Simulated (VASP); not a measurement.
Input of a VASP 6.6.1 run:

The input INCAR:

```
PREC = Accurate
ENCUT = 520
EDIFF = 1E-6
ISMEAR = -1
SIGMA = 0.05
LREAL = Auto
LASPH = True
NELM = 100
ALGO = Fast
ISIF = 2
LWAVE = False
LCHARG = False
GGA = PE
NBANDS = 96
```

Contents of KPOINTS:

```
regular mesh
0
Gamma
  2 2 2
```

File POSCAR:

```
Ca4Al8Ge7
1.0
    8.2960531900      0.0000018400      0.0000000000
   -4.1480240000      7.1845943100      0.0000000000
    0.0000000000      0.0000000000      7.1287930000
Ca Al Ge
4 8 7
Direct
    0.0002571176     -0.0008582253     -0.0034106756
   -0.0058151924      0.4961031698     -0.0032242485
    0.5033438918      0.0053077560     -0.0031900211
    0.5033057936      0.4961072150     -0.0032231263
    0.1759794843      0.3505496020      0.6287670297
    0.3324281326      0.1652426480      0.3705423906
    0.1759422498      0.8234376808      0.6287654867
    0.3335764030      0.6657981202      0.3909510348
    0.6669335123      0.3324655046      0.6283864604
    0.8342101064      0.1652604745      0.3705465988
    0.6488270471      0.8234158466      0.6287824601
    0.8342103148      0.6670829637      0.3705725499
    0.1693218803      0.3372519844      0.2576643760
    0.3324966824      0.1652555923      0.7364654858
    0.1693359310      0.8301012460      0.2576765800
    0.6669659462      0.3325646056      0.2596126722
    0.8341573112      0.1652505923      0.7364506165
    0.6621311089      0.8301236680      0.2576854174
    0.8341213665      0.6668833700      0.7364919980
```

Potentials or basis: VASP PAW PBE potentials, release 64 (Ca_sv, Al, Ge_d).

The run is started by

```console
$ cat potpaw_PBE.64/Ca_sv/POTCAR potpaw_PBE.64/Al/POTCAR potpaw_PBE.64/Ge_d/POTCAR > POTCAR
$ mpirun -np 1 vasp_std > vasp.out
```

Predict the pressure.

0.7 GPa.

Estimate the band gap on the k mesh.

none (metal or under the smearing width).

What does it give for the largest force?

0.014 eV/Å.

Stress tensor (GPa, compression positive):
```
 1.56  0.00  0.00
 0.00  1.56  0.00
 0.00  0.00 -0.96
```

Caveat: the k mesh is coarse (spacing up to 0.44 Å⁻¹), so the values aren't converged.

Cost: the PBE single point behind this (19 atoms in its input) took 21 min (wall time) on one MPI rank of Intel Xeon 6975P-C (Granite Rapids). The host was shared with other jobs.
